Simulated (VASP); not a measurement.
# Ti3Fe (P-6m2) in VASP: reference runs

How does Ti3Fe come out in PBE? The cell is run as given and disturbed.

All numbers are computed with VASP 6.6.1; they aren't measurements. Logs are shortened: lines on timing, memory, paths and dates and some standing lists are left out, and cuts for length are marked.

**1. The structure**

It takes space group P-6m2 (No. 187, hexagonal). The conventional cell has a = 2.999 Å, b = 2.999 Å, c = 8.042 Å, α = 90.00°, β = 90.00°, γ = 120.00°. Fe (site symmetry -6m2) has 6 Ti at 2.45 Å as nearest neighbours. Ti (site symmetry 3m) is surrounded by 3 Fe at 2.45 Å. Ti (site symmetry -6m2) has 12 Ti at 2.87 to 3.00 Å as nearest neighbours.

The cell comes from a database or a generator and needn't be the stable form of this composition.

**2. Single point, PBE, collinear spin, ferromagnetic start**

The input, INCAR:

```
SYSTEM = Ti3Fe
  PREC = Accurate
  ENCUT = 520
  EDIFF = 1E-7
  ISMEAR = -1
  SIGMA = 0.05
  LREAL = .FALSE.
  LASPH = .TRUE.
  NELM = 150
  ALGO = Normal
  ISIF = 2
  LWAVE = .FALSE.
  LCHARG = .FALSE.
  ISPIN = 2
  MAGMOM = 3 1 1 1
  LORBIT = 11
  LMAXMIX = 4
  GGA = PE
  NBANDS = 34
```

The input, KPOINTS:

```
Automatic mesh
0
G
  10 10 4
  0 0 0
```

The input, POSCAR:

```
Ti3Fe
1.0
    2.9985651370      0.0000000000      0.0000000000
   -1.4992825685      2.5968335835      0.0000000000
    0.0000000000      0.0000000000      8.0415570000
Fe Ti
1 3
Direct
    0.6666666667      0.3333333333      0.0000000000
    0.3333333333      0.6666666667      0.7848850000
    0.3333333333      0.6666666667      0.2151150000
    0.6666666667      0.3333333333      0.5000000000
```

Potentials or basis: VASP PAW PBE potentials, release 64 (Fe, Ti_sv).

Command:

```console
> cat potpaw_PBE.64/Fe/POTCAR potpaw_PBE.64/Ti_sv/POTCAR > POTCAR
> mpirun -np 1 vasp_std > vasp.out
```

OUTCAR:

```text
SYSTEM = Ti3Fe
   PREC = Accurate
   ENCUT = 520
   EDIFF = 1E-7
   ISMEAR = -1
   LREAL = .FALSE.
   LASPH = .TRUE.
   NELM = 150
   ISIF = 2
   ISPIN = 2
   LORBIT = 11
   GGA = PE

 ion  position               nearest neighbor table
   1  0.667  0.333  0.000-   2 2.45   3 2.45   2 2.45   3 2.45   2 2.45   3 2.45
   2  0.333  0.667  0.785-   1 2.45   1 2.45   1 2.45   4 2.87   4 2.87   4 2.87
   3  0.333  0.667  0.215-   1 2.45   1 2.45   1 2.45   4 2.87   4 2.87   4 2.87
   4  0.667  0.333  0.500-   2 2.87   3 2.87   2 2.87   3 2.87   2 2.87   3 2.87

  LATTYP: Found a hexagonal cell.
 ALAT       =     2.9985651370
 C/A-ratio  =     2.6818016727

  Lattice vectors:

 A1 = (   2.9985651370,   0.0000000000,   0.0000000000)
 A2 = (  -1.4992825685,   2.5968335835,   0.0000000000)
 A3 = (   0.0000000000,   0.0000000000,   8.0415570000)

Analysis of symmetry for initial positions (statically):
=====================================================================
 Subroutine PRICEL returns:
 Original cell was already a primitive cell.

 Routine SETGRP: Setting up the symmetry group for a
 hexagonal supercell.

 Subroutine GETGRP returns: Found 12 space group operations
 (whereof 12 operations were pure point group operations)
 out of a pool of 24 trial point group operations.

The static configuration has the point symmetry D_3h.

Analysis of symmetry for dynamics (positions and initial velocities):
=====================================================================
 Subroutine PRICEL returns:
 Original cell was already a primitive cell.

 Routine SETGRP: Setting up the symmetry group for a
 hexagonal supercell.

 Subroutine GETGRP returns: Found 12 space group operations
 (whereof 12 operations were pure point group operations)
 out of a pool of 24 trial point group operations.

The dynamic configuration has the point symmetry D_3h.

Analysis of structural, dynamic, and magnetic symmetry:
=====================================================================
 Subroutine PRICEL returns:
 Original cell was already a primitive cell.

 Routine SETGRP: Setting up the symmetry group for a
 hexagonal supercell.

 Subroutine GETGRP returns: Found 12 space group operations
 (whereof 12 operations were pure point group operations)
 out of a pool of 24 trial point group operations.

The overall configuration has the point symmetry D_3h.

 Subroutine INISYM returns: Found 12 space group operations
 (whereof 12 operations are pure point group operations),
 and found     1 'primitive' translations
[... 126 lines left out ...]
   AEXX    =    0.0000 exact exchange contribution
   IVDW    =     0    specifies the selected vdW correction
   LEPSILON=     F    determine dielectric tensor
   LRPA    =     F    only Hartree local field effects (RPA)
 spin polarized calculation
  energy-cutoff  :      520.00
  volume of cell :       62.62
 maximum number of plane-waves:      1722
 NGX is ok and might be reduce to    24
   NGX = 11   NGY = 11   NGZ = 29

 number of electron      44.0000004 magnetization       0.2922915

 Free energy of the ion-electron system (eV)
  ---------------------------------------------------
  ext. energy  EPLUGINS =         0.00000000
  ---------------------------------------------------
  free energy    TOTEN  =       -31.63823720 eV

  energy without entropy =      -31.60139944  energy(sigma->0) =      -31.61981832

 E-fermi :   8.0669     XC(G=0): -11.8285

 val. band max:        8.0656155154   @ k =   0.3000   0.2000   0.0000
 cond. band min:       8.0692714696   @ k =   0.3000   0.2000   0.0000
 fundamental gap:      0.0036559542
 Fermi energy:         8.0669139688

 spin component 1

 k-point     1 :       0.0000    0.0000    0.0000
  band No.  band energies     occupation
      1     -48.7961      1.00000
      2     -48.7188      1.00000
      3     -48.6897      1.00000
      4     -25.2734      1.00000
      5     -25.0116      1.00000
      6     -24.8096      1.00000
[... 877 lines left out ...]
     33      11.7569      0.00000
     34      11.8384      0.00000

 [... further k-points ...]

 spin component 2

 k-point     1 :       0.0000    0.0000    0.0000
  band No.  band energies     occupation
      1     -48.8498      1.00000
      2     -48.8266      1.00000
      3     -48.7033      1.00000
      4     -25.2984      1.00000
      5     -25.1257      1.00000
      6     -24.8892      1.00000
[... 877 lines left out ...]
     33      11.7044      0.00000
     34      11.8349      0.00000

 [... further k-points ...]

------------------------ aborting loop because EDIFF is reached ----------------------------------------

  FORCE on cell =-STRESS in cart. coord.  units (eV):
  Direction    XX          YY          ZZ          XY          YZ          ZX
  --------------------------------------------------------------------------------------
  -------------------------------------------------------------------------------------
  Total       -0.1395994     -0.1395994      0.5274858      0.0000000     -0.0000000      0.0000000
  in kB       -3.5718763     -3.5718763     13.4965764      0.0000000     -0.0000000      0.0000000
  external PRESSURE =       2.1176080 kB  Pullay stress =       0.0000000 kB

 VOLUME and BASIS-vectors are now :
 -----------------------------------------------------------------------------
  energy-cutoff  :      520.00
  volume of cell :       62.62
      direct lattice vectors                 reciprocal lattice vectors
     2.998565137  0.000000000  0.000000000     0.333492839  0.192542180  0.000000000
    -1.499282568  2.596833584  0.000000000     0.000000000  0.385084361  0.000000000
     0.000000000  0.000000000  8.041557000     0.000000000  0.000000000  0.124354027

 POSITION                                       TOTAL-FORCE (eV/Angst)
 -----------------------------------------------------------------------------------
      1.49928      0.86561      0.00000        -0.000000      0.000000      0.000000
     -0.00000      1.73122      6.31170         0.000000      0.000000      0.000624
     -0.00000      1.73122      1.72986         0.000000      0.000000     -0.000624
      1.49928      0.86561      4.02078        -0.000000     -0.000000      0.000000
 -----------------------------------------------------------------------------------
    total drift:                                0.000000     -0.000000     -0.000000

  FREE ENERGIE OF THE ION-ELECTRON SYSTEM (eV)
  ---------------------------------------------------
  free  energy   TOTEN  =       -31.6382372004 eV

  energy  without entropy=      -31.6013994432  energy(sigma->0) =      -31.61981832

 total charge

# of ion       s       p       d       tot
------------------------------------------
    1        0.514   0.419   6.457   7.390
    2        2.260   6.145   1.925  10.330
    3        2.260   6.145   1.925  10.330
    4        2.244   6.116   1.866  10.225
--------------------------------------------------
tot          7.278  18.826  12.173  38.276

 magnetization (x)

# of ion       s       p       d       tot
------------------------------------------
    1       -0.002  -0.011   0.544   0.531
    2       -0.002  -0.005  -0.113  -0.120
    3       -0.002  -0.005  -0.113  -0.120
    4        0.001   0.002   0.042   0.044
--------------------------------------------------
tot         -0.006  -0.019   0.359   0.335
```

stdout:

```text
POSCAR found type information on POSCAR FeTi
 POSCAR found :  2 types and       4 ions
 scaLAPACK will be used
 LDA part: xc-table for (Slater+PW92), standard interpolation
 POSCAR, INCAR and KPOINTS ok, starting setup
 FFT: planning ... GRIDC
 FFT: planning ... GRID_SOFT
 FFT: planning ... GRID
 WAVECAR not read
 entering main loop
```

Wall time 3.3 min (1 thread of AMD EPYC 9R45 (Zen 5), shared host); peak memory 0.26 GiB.

What came out:

```
Free energy                                           : -31.6382 eV
Pressure                                              : 0.2 GPa
Band gap on the k mesh                                : none (metal or under the smearing width)
Net moment                                            : 0.29 μB per cell
Site moments                                          : Fe +0.53; Ti -0.12, +0.04 μB
Valence electrons inside the program's atomic spheres : Fe 7.39; Ti 10.33, 10.22
```

Stress tensor (GPa, compression positive):
```
-0.36  0.00  0.00
 0.00 -0.36  0.00
 0.00  0.00  1.35
```

Levels at points of the mesh, in eV from the Fermi level:
Spin up:
```csv
k point,band 20,band 21,band 22,band 23,band 24,band 25
"(0.00, 0.00, 0.00)",-1.67,-0.16,0.48,0.58,0.58,0.97
"(0.50, 0.00, 0.00)",-0.80,-0.77,-0.41,0.27,0.64,1.02
"(0.00, 0.00, 0.50)",-1.68,-0.02,0.64,0.64,0.73,0.81
"(0.50, 0.00, 0.50)",-1.32,-0.93,-0.43,0.37,0.64,0.99
```
Spin down:
```csv
k point,band 19,band 20,band 21,band 22,band 23,band 24,band 25,band 26
"(0.00, 0.00, 0.00)",-1.31,-1.31,0.05,0.42,0.53,0.53,0.94,0.94
"(0.50, 0.00, 0.00)",-1.48,-0.82,-0.70,0.17,0.59,0.64,1.05,1.39
"(0.00, 0.00, 0.50)",-1.32,-1.32,0.10,0.57,0.57,0.76,0.84,0.84
"(0.50, 0.00, 0.50)",-1.28,-1.26,-0.95,0.07,0.62,0.74,1.00,1.33
```

**3. Single point, PBE, collinear spin, ferromagnetic start (atoms moved at random, drawn with an rms of 0.05 Å)**

The input, INCAR:

```
SYSTEM = Ti3Fe
  ALGO = Normal
  EDIFF = 1E-7
  ENCUT = 520
  GGA = PE
  ISIF = 2
  ISMEAR = -1
  ISPIN = 2
  LASPH = .True.
  LCHARG = .False.
  LMAXMIX = 4
  LORBIT = 11
  LREAL = .False.
  LWAVE = .False.
  MAGMOM = 3 1 1 1
  NBANDS = 34
  NELM = 150
  PREC = Accurate
  SIGMA = 0.05
```

The input, KPOINTS:

```
k-points
0
Gamma
  10 10 4
  0 0 0
```

The input, POSCAR:

```
Ti3Fe
1.0
    2.9985651370      0.0000000000      0.0000000000
   -1.4992825685      2.5968335835      0.0000000000
    0.0000000000      0.0000000000      8.0415570000
Fe Ti
1 3
Direct
    0.6683130000      0.3236830000     -0.0053500000
    0.3332770000      0.6705130000      0.7812110000
    0.3286250000      0.6600360000      0.2143760000
    0.6761330000      0.3340580000      0.5002260000
```

Potentials or basis: VASP PAW PBE potentials, release 64 (Fe, Ti_sv).

Command:

```console
> cat potpaw_PBE.64/Fe/POTCAR potpaw_PBE.64/Ti_sv/POTCAR > POTCAR
> mpirun -np 1 vasp_std > vasp.out
```

OUTCAR:

```text
SYSTEM = Ti3Fe
   EDIFF = 1E-7
   ENCUT = 520
   GGA = PE
   ISIF = 2
   ISMEAR = -1
   ISPIN = 2
   LASPH = .True.
   LORBIT = 11
   LREAL = .False.
   NELM = 150
   PREC = Accurate

 ion  position               nearest neighbor table
   1  0.668  0.324  0.995-   2 2.41   2 2.44   3 2.46   2 2.47   3 2.47   3 2.49
   2  0.333  0.671  0.781-   1 2.41   1 2.44   1 2.47   4 2.83   4 2.84   4 2.87
   3  0.329  0.660  0.214-   1 2.46   1 2.47   1 2.49   4 2.86   4 2.89   4 2.89
   4  0.676  0.334  0.500-   2 2.83   2 2.84   3 2.86   2 2.87   3 2.89   3 2.89

  LATTYP: Found a hexagonal cell.
 ALAT       =     2.9985651370
[... 2007 lines left out ...]
     2.998565137  0.000000000  0.000000000     0.333492839  0.192542180  0.000000000
    -1.499282568  2.596833584  0.000000000     0.000000000  0.385084361  0.000000000
     0.000000000  0.000000000  8.041557000     0.000000000  0.000000000  0.124354027

 POSITION                                       TOTAL-FORCE (eV/Angst)
 -----------------------------------------------------------------------------------
      1.51869      0.84055      7.99853        -0.058579      0.067823      0.226530
     -0.00594      1.74121      6.28215         0.060253     -0.066169      0.022227
     -0.00418      1.71400      1.72392         0.051097      0.014607     -0.106265
      1.52658      0.86749      4.02260        -0.052772     -0.016260     -0.142493
 -----------------------------------------------------------------------------------
    total drift:                                0.000162      0.000043     -0.000064

  FREE ENERGIE OF THE ION-ELECTRON SYSTEM (eV)
  ---------------------------------------------------
  free  energy   TOTEN  =       -31.6302857629 eV

  energy  without entropy=      -31.5925470783  energy(sigma->0) =      -31.61141642

 total charge

# of ion       s       p       d       tot
------------------------------------------
    1        0.510   0.416   6.447   7.373
    2        2.263   6.148   1.936  10.346
    3        2.257   6.142   1.911  10.309
    4        2.245   6.117   1.870  10.232
--------------------------------------------------
tot          7.274  18.822  12.164  38.261

 magnetization (x)

# of ion       s       p       d       tot
------------------------------------------
    1       -0.003  -0.012   0.645   0.630
    2       -0.002  -0.006  -0.134  -0.142
    3       -0.002  -0.005  -0.122  -0.129
    4        0.001   0.002   0.052   0.056
--------------------------------------------------
tot         -0.006  -0.021   0.442   0.414
```

OSZICAR:

```text
N       E                     dE             d eps       ncg     rms          rms(c)
DAV:   1     0.541841177471E+03    0.54184E+03   -0.21356E+04 27792   0.165E+03
DAV:   2     0.319660093546E+02   -0.50988E+03   -0.49370E+03 28080   0.481E+02
DAV:   3    -0.269297984935E+02   -0.58896E+02   -0.56246E+02 41134   0.148E+02
[... 14 lines left out ...]
DAV:  18    -0.316302846894E+02    0.89586E-06   -0.82600E-06 44416   0.229E-02    0.552E-03
DAV:  19    -0.316302853496E+02   -0.66018E-06   -0.88210E-07 38382   0.823E-03    0.302E-03
DAV:  20    -0.316302855896E+02   -0.24006E-06   -0.48206E-07 31026   0.562E-03    0.264E-03
DAV:  21    -0.316302857010E+02   -0.11138E-06   -0.13891E-07 16424   0.360E-03    0.196E-03
DAV:  22    -0.316302857629E+02   -0.61825E-07   -0.17227E-07 17302   0.349E-03
   1 F= -.31630286E+02 E0= -.31611416E+02  d E =-.377387E-01  mag=     0.3674
```

Run time: 14 min. Hardware: 1 thread of AMD EPYC 9R45 (Zen 5), shared host; peak memory 0.64 GiB.

What came out:

```yaml
Free_energy: -31.6303 eV
Pressure: 0.1 GPa
Largest_force: 0.244 eV/Å
Band_gap_on_the_k_mesh: none (metal or under the smearing width)
Net_moment: 0.37 μB per cell
Site_moments: Fe +0.63; Ti -0.14, -0.13, +0.06 μB
Valence_electrons_inside_the_program's_atomic_spheres: Fe 7.37; Ti 10.35, 10.31, 10.23
```

Forces on the atoms (eV/Å):
```
Fe  -0.059  0.068  0.227
Ti   0.060 -0.066  0.022
Ti   0.051  0.015 -0.106
Ti  -0.053 -0.016 -0.142
```
